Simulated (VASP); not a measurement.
# Al2Zn (P-3m1) in VASP: a series of runs, part 2 of 3

VASP 6.6.1.

### 3 Single point, PBEsol

Input file INCAR:

```
ALGO = Fast ; EDIFF = 1E-6
ENCUT = 520 ; GGA = PS
ISIF = 2 ; ISMEAR = 0
LASPH = True ; LCHARG = False
LREAL = False ; LWAVE = False
NBANDS = 16 ; NELM = 100
PREC = Accurate ; SIGMA = 0.15
```

Input file KPOINTS:

```
k-points
0
Gamma
  18 18 6
```

Input file POSCAR:

```
Al2Zn
1.0
    2.8597709237      0.0000000000      0.0000000000
   -1.4298854619      2.4766342689      0.0000000000
    0.0000000000      0.0000000000      6.6040689940
Al Zn
2 1
Direct
    0.3333333333      0.6666666667      0.3411309415
    0.6666666667      0.3333333333      0.6588690585
    0.0000000000      0.0000000000      0.0000000000
```

Potentials or basis: VASP PAW PBE potentials, release 64 (Al, Zn).

Run with:

```
$ cat potpaw_PBE.64/Al/POTCAR potpaw_PBE.64/Zn/POTCAR > POTCAR
$ mpirun -np 1 vasp_std > vasp.out
```

OUTCAR:

```text
EDIFF = 1E-6
   ENCUT = 520
   GGA = PS
   ISIF = 2
   ISMEAR = 0
   LASPH = True
   LREAL = False
   NELM = 100
   PREC = Accurate

 ion  position               nearest neighbor table
   1  0.333  0.667  0.341-   2 2.67   2 2.67   2 2.67   3 2.79   3 2.79   3 2.79
   2  0.667  0.333  0.659-   1 2.67   1 2.67   1 2.67   3 2.79   3 2.79   3 2.79
   3  0.000  0.000  0.000-   1 2.79   2 2.79   2 2.79   1 2.79   2 2.79   1 2.79

  LATTYP: Found a hexagonal cell.
 ALAT       =     2.8597709237
 C/A-ratio  =     2.3093000000

  Lattice vectors:

 A1 = (   2.8597709237,   0.0000000000,   0.0000000000)
 A2 = (  -1.4298854619,   2.4766342689,   0.0000000000)
 A3 = (   0.0000000000,   0.0000000000,   6.6040689940)

Analysis of symmetry for initial positions (statically):
=====================================================================
 Subroutine PRICEL returns:
 Original cell was already a primitive cell.

 Routine SETGRP: Setting up the symmetry group for a
 hexagonal supercell.

 Subroutine GETGRP returns: Found 12 space group operations
 (whereof 12 operations were pure point group operations)
 out of a pool of 24 trial point group operations.

The static configuration has the point symmetry D_3d.

Analysis of symmetry for dynamics (positions and initial velocities):
=====================================================================
 Subroutine PRICEL returns:
 Original cell was already a primitive cell.

 Routine SETGRP: Setting up the symmetry group for a
 hexagonal supercell.

 Subroutine GETGRP returns: Found 12 space group operations
 (whereof 12 operations were pure point group operations)
 out of a pool of 24 trial point group operations.

The dynamic configuration has the point symmetry D_3d.

 Subroutine INISYM returns: Found 12 space group operations
 (whereof 12 operations are pure point group operations),
 and found     1 'primitive' translations

----------------------------------------------------------------------------------------

                                     Primitive cell

  volume of cell :      46.7740

  direct lattice vectors                    reciprocal lattice vectors
     2.859770924  0.000000000  0.000000000     0.349678358  0.201886894  0.000000000
    -1.429885462  2.476634269  0.000000000     0.000000000  0.403773788  0.000000000
     0.000000000  0.000000000  6.604068994     0.000000000  0.000000000  0.151421798

  length of vectors
     2.859770924  2.859770924  6.604068994     0.403773788  0.403773788  0.151421798

  position of ions in fractional coordinates (direct lattice)
     0.333333333  0.666666667  0.341130941
     0.666666667  0.333333333  0.658869059
     0.000000000  0.000000000  0.000000000

  ion indices of the primitive-cell ions
   primitive index   ion index
                 1           1
                 2           2
                 3           3

----------------------------------------------------------------------------------------

 KPOINTS: k-points

Automatic generation of k-mesh.
 Grid dimensions read from file:
 generate k-points for:   18   18    6

 Generating k-lattice:

  Cartesian coordinates                     Fractional coordinates (reciprocal lattice)
     0.019426575  0.011215939  0.000000000     0.055555556  0.000000000  0.000000000
     0.000000000  0.022431877  0.000000000     0.000000000  0.055555556  0.000000000
     0.000000000  0.000000000  0.025236966     0.000000000  0.000000000  0.166666667

  Length of vectors
     0.022431877  0.022431877  0.025236966

  Shift w.r.t. Gamma in fractional coordinates (k-lattice)
     0.000000000  0.000000000  0.000000000

 Subroutine IBZKPT returns following result:
 ===========================================

 Found    202 irreducible k-points:

 Following reciprocal coordinates:
            Coordinates               Weight
  0.000000  0.000000  0.000000      1.000000
  0.055556  0.000000  0.000000      6.000000
  0.111111  0.000000  0.000000      6.000000
  0.166667  0.000000  0.000000      6.000000
  0.222222 -0.000000  0.000000      6.000000
  0.277778 -0.000000  0.000000      6.000000
[... 16 lines left out ...]
  0.333333  0.111111  0.000000     12.000000
  0.388889  0.111111  0.000000     12.000000
 [... further k-points ...]
   k-points           NKPTS =    202   k-points in BZ     NKDIM =    202   number of bands    NBANDS=     16
   number of dos      NEDOS =    301   number of ions     NIONS =      3
   total plane-waves  NPLWV =  28800
   dimension x,y,z NGX =    24 NGY =   24 NGZ =   50
   dimension x,y,z NGXF=    48 NGYF=   48 NGZF=  100
   ions per type =               2   1
   NGX,Y,Z   is equivalent  to a cutoff of  13.95, 13.95, 12.59 a.u.
   NGXF,Y,Z  is equivalent  to a cutoff of  27.90, 27.90, 25.17 a.u.
 SYSTEM =  unknown system
   PREC   = accura    normal or accurate (medium, high low for compatibility)
   ISTART =      0    job   : 0-new  1-cont  2-samecut
   ICHARG =      2    charge: 1-file 2-atom 10-const
   ISPIN  =      1    spin polarized calculation?
   LNONCOLLINEAR =      F non collinear calculations
   LSORBIT =      F    spin-orbit coupling
   LASPH  =      T    aspherical Exc in radial PAW
   ENCUT  =  520.0 eV  38.22 Ry    6.18 a.u.   5.32  5.32 12.28*2*pi/ulx,y,z
   NELM   =    100;   NELMIN=  2; NELMDL= -5     # of ELM steps
   EDIFF  = 0.1E-05   stopping-criterion for ELM
   LREAL  =      F    real-space projection
   EDIFFG = 0.1E-04   stopping-criterion for IOM
   NSW    =      0    number of steps for IOM
   IBRION =     -1    ionic relax: 0-MD 1-quasi-New 2-CG
   NFREE  =      0    steps in history (QN), initial steepest desc. (CG)
   ISIF   =      2    stress and relaxation
   ISYM   =      2    0-nonsym 1-usesym 2-fastsym
   POTIM  = 0.5000    time-step for ionic-motion
   TEBEG  =    0.0;   TEEND  =   0.0 temperature during run
   PSTRESS=    0.0 pullay stress
   NELECT =      18.0000    total number of electrons
   NUPDOWN=      -1.0000    fix difference up-down
   EMIN   =  10.00;   EMAX   =-10.00  energy-range for DOS
   EFERMI =   0.00;   METHOD = LEGACY
   ISMEAR =     0;   SIGMA  =   0.15  broadening in eV -4-tet -1-fermi 0-gaus
   EFERMI_NEDOS =   21; number of points for ismear=-14 and -15
   IALGO  =     68    algorithm
   IMIX   =      4    mixing-type and parameters
     AMIX     =   0.40;   BMIX     =  1.00
     AMIX_MAG =   1.60;   BMIX_MAG =  1.00
  volume/ion in A,a.u.               =      15.59       105.22
  Fermi-wavevector in a.u.,A,eV,Ry     =   1.190778  2.250244 19.292408  1.417952
  Thomas-Fermi vector in A             =   2.326855
   LORBIT       =      0    0 simple, 1 ext, 2 COOP (PROOUT), +10 PAW based schemes
   GGA     = PS    functional components
   LHFCALC =     F    Hartree Fock is set to
   AEXX    =    0.0000 exact exchange contribution
   IVDW    =     0    specifies the selected vdW correction
   LEPSILON=     F    determine dielectric tensor
   LRPA    =     F    only Hartree local field effects (RPA)
 non-spin polarized calculation
 RMM-DIIS sequential band-by-band and
 Gauss-broadening in eV      SIGMA  =   0.15
  energy-cutoff  :      520.00
  volume of cell :       46.77
 maximum number of plane-waves:      1285
 NGX is ok and might be reduce to    24
   NGX = 11   NGY = 11   NGZ = 25

 number of electron      18.0000011 magnetization

 Free energy of the ion-electron system (eV)
  ---------------------------------------------------
  ext. energy  EPLUGINS =         0.00000000
  ---------------------------------------------------
  free energy    TOTEN  =        -9.64984716 eV

  energy without entropy =       -9.63933839  energy(sigma->0) =       -9.64459277

 E-fermi :   6.6660     XC(G=0): -10.8329

 val. band max:        6.6578629500   @ k =   0.2222   0.0556   0.3333
 cond. band min:       6.6923862945   @ k =   0.3333   0.2778   0.5000
 fundamental gap:      0.0345233445
 Fermi energy:         6.6660311290

 k-point     1 :       0.0000    0.0000    0.0000
  band No.  band energies     occupation
      1      -4.5826      2.00000
      2      -1.6281      2.00000
      3      -0.9973      2.00000
      4      -0.9002      2.00000
      5      -0.9002      2.00000
      6      -0.6238      2.00000
[... 8 lines left out ...]
     15      20.5391      0.00000
     16      20.6744      0.00000
[... 419 lines left out ...]
 k-point    24 :       0.3889    0.1111    0.0000
  band No.  band energies     occupation
      1      -1.3235      2.00000
      2      -1.2004      2.00000
      3      -0.9182      2.00000
      4      -0.7679      2.00000
      5      -0.5075      2.00000
      6       0.6512      2.00000
[... 8 lines left out ...]
     15      13.6621      0.00000
     16      14.1496      0.00000

 [... further k-points ...]
[... 5 lines left out ...]
  --------------------------------------------------------------------------------------
  -------------------------------------------------------------------------------------
  Total       -0.0333743     -0.0333743      0.8386463      0.0000000      0.0000000      0.0000000
  in kB       -1.1431877     -1.1431877     28.7266317      0.0000000      0.0000000      0.0000000
  external PRESSURE =       8.8134188 kB  Pullay stress =       0.0000000 kB

 VOLUME and BASIS-vectors are now :
 -----------------------------------------------------------------------------
  energy-cutoff  :      520.00
  volume of cell :       46.77
      direct lattice vectors                 reciprocal lattice vectors
     2.859770924  0.000000000  0.000000000     0.349678358  0.201886894  0.000000000
    -1.429885462  2.476634269  0.000000000     0.000000000  0.403773788  0.000000000
     0.000000000  0.000000000  6.604068994     0.000000000  0.000000000  0.151421798

 POSITION                                       TOTAL-FORCE (eV/Angst)
 -----------------------------------------------------------------------------------
     -0.00000      1.65109      2.25285        -0.000000      0.000000     -0.814907
      1.42989      0.82554      4.35122         0.000000     -0.000000      0.814907
      0.00000      0.00000      0.00000         0.000000      0.000000      0.000000
 -----------------------------------------------------------------------------------
    total drift:                               -0.000000     -0.000000      0.000000

  FREE ENERGIE OF THE ION-ELECTRON SYSTEM (eV)
  ---------------------------------------------------
  free  energy   TOTEN  =        -9.6498471560 eV

  energy  without entropy=       -9.6393383913  energy(sigma->0) =       -9.64459277
```

OSZICAR:

```text
N       E                     dE             d eps       ncg     rms          rms(c)
DAV:   1     0.559756009014E+02    0.55976E+02   -0.83408E+03  6464   0.124E+03
DAV:   2    -0.810365914487E+01   -0.64079E+02   -0.60482E+02  7120   0.219E+02
DAV:   3    -0.104190349079E+02   -0.23154E+01   -0.22953E+01  8328   0.409E+01
DAV:   4    -0.104450218024E+02   -0.25987E-01   -0.25983E-01  7800   0.411E+00
DAV:   5    -0.104456314238E+02   -0.60962E-03   -0.60962E-03  8456   0.657E-01    0.418E+00
RMM:   6    -0.974724016272E+01    0.69839E+00   -0.22522E+00  7754   0.152E+01    0.392E+00
RMM:   7    -0.966659721155E+01    0.80643E-01   -0.26537E-01  7930   0.647E+00    0.150E+00
RMM:   8    -0.965195276193E+01    0.14644E-01   -0.86262E-03  8294   0.786E-01    0.481E-01
RMM:   9    -0.964983121324E+01    0.21215E-02   -0.16419E-03  8192   0.306E-01    0.106E-01
RMM:  10    -0.964986061008E+01   -0.29397E-04   -0.26338E-04  8694   0.132E-01    0.697E-02
RMM:  11    -0.964984491280E+01    0.15697E-04   -0.78219E-05  8265   0.666E-02    0.294E-02
RMM:  12    -0.964984685701E+01   -0.19442E-05   -0.23718E-05  8955   0.344E-02    0.277E-02
RMM:  13    -0.964984715602E+01   -0.29901E-06   -0.26699E-06  5595   0.116E-02
   1 F= -.96498472E+01 E0= -.96445928E+01  d E =-.105088E-01
```

Run time: 3.7 min. Hardware: 1 thread of Intel Xeon 8259CL, shared host; peak memory 0.28 GiB.

Results:

* Free energy: -9.6498 eV
* Pressure: 0.9 GPa
* Largest force: 0.815 eV/Å
* Band gap on the k mesh: zero (bands 9 and 10 overlap by 4.38 eV)

Forces in eV/Å, atoms in the order of the input:
```
Al   0.000  0.000 -0.815
Al   0.000  0.000  0.815
Zn   0.000  0.000  0.000
```

Stress tensor (GPa, compression positive):
```
-0.11  0.00  0.00
 0.00 -0.11  0.00
 0.00  0.00  2.87
```

Levels at points of the mesh, in eV from the Fermi level:
```tsv
k point	band 5	band 6	band 7	band 8	band 9	band 10	band 11	band 12	band 13	band 14
(0.00, 0.00, 0.00)	-7.57	-7.29	-7.29	-7.17	2.20	2.73	10.68	10.68	10.79	10.79
(0.50, 0.00, 0.00)	-7.04	-5.25	-4.92	-2.33	-1.67	-1.28	-0.51	5.50	6.48	7.34
(0.00, 0.00, 0.50)	-7.57	-7.29	-7.29	-3.84	-2.73	8.89	9.94	10.72	10.72	11.18
(0.50, 0.00, 0.50)	-7.04	-4.90	-4.66	-3.67	-3.22	1.82	2.70	2.73	3.23	5.87
```

Caveat: the PAW data sets were made with another functional, which shifts forces and pressure a little.

### 4 Single point, PBEsol

Input file INCAR:

```
SYSTEM = Al2Zn
ALGO     = Fast           ! electronic algorithm
EDIFF    = 1E-6           ! SCF threshold, eV
ENCUT    = 520            ! plane-wave cutoff, eV
GGA      = PS             ! functional
ISIF     = 2              ! what is computed and relaxed
ISMEAR   = 0              ! smearing method
LASPH    = .True.         ! aspherical terms in the spheres
LCHARG   = .False.        ! write CHGCAR
LREAL    = .False.        ! projectors in reciprocal space
LWAVE    = .False.        ! write WAVECAR
NBANDS   = 16             ! bands
NELM     = 100            ! most SCF steps
PREC     = Accurate       ! precision mode
SIGMA    = 0.15           ! smearing width, eV
```

Input file KPOINTS:

```
k-points
0
Gamma
  18 18 6
  0 0 0
```

Input file POSCAR:

```
Al2Zn
1.0
    2.8597709237      0.0000000000      0.0000000000
   -1.4298854619      2.4766342689      0.0000000000
    0.0000000000      0.0000000000      6.6040689940
Al Zn
2 1
Direct
    0.3333333333      0.6666666667      0.3170377811
    0.6666666667      0.3333333333      0.6829622189
    0.0000000000      0.0000000000      0.0000000000
```

Run with:

```
$ cat potpaw_PBE.64/Al/POTCAR potpaw_PBE.64/Zn/POTCAR > POTCAR
$ mpirun -np 1 vasp_std > vasp.out
```

Wall time 3.4 min (1 thread of Intel Xeon 8259CL, shared host); peak memory 0.28 GiB.

It converged, with:

```yaml
Free_energy: -9.6602 eV
Pressure: 1.0 GPa
Largest_force: 0.629 eV/Å
Band_gap_on_the_k_mesh: zero (bands 9 and 10 overlap by 4.50 eV)
```

Forces on the atoms (eV/Å):
```
Al   0.000  0.000  0.629
Al   0.000  0.000 -0.629
Zn   0.000  0.000  0.000
```

Stress tensor (GPa, compression positive):
```
0.32 0.00 0.00
0.00 0.32 0.00
0.00 0.00 2.28
```

Levels at points of the mesh, in eV from the Fermi level:
| k point | band 6 | band 7 | band 8 | band 9 | band 10 | band 11 | band 12 | band 13 |
| --- | --- | --- | --- | --- | --- | --- | --- | --- |
| (0.00, 0.00, 0.00) | -7.54 | -7.54 | -7.09 | 1.83 | 2.98 | 10.89 | 10.89 | 11.31 |
| (0.50, 0.00, 0.00) | -5.12 | -4.71 | -2.69 | -1.73 | -1.28 | -0.65 | 5.68 | 6.81 |
| (0.00, 0.00, 0.50) | -7.54 | -7.54 | -3.92 | -2.82 | 8.70 | 10.07 | 11.42 | 11.42 |
| (0.50, 0.00, 0.50) | -4.52 | -4.24 | -4.07 | -3.67 | 1.80 | 2.59 | 2.61 | 3.22 |

Caveat: the PAW data sets were made with another functional, which shifts forces and pressure a little.

(Part 2 of 3 ends here.)

The gap in the log of VASP goes by the Fermi energy; the results here count the filled bands.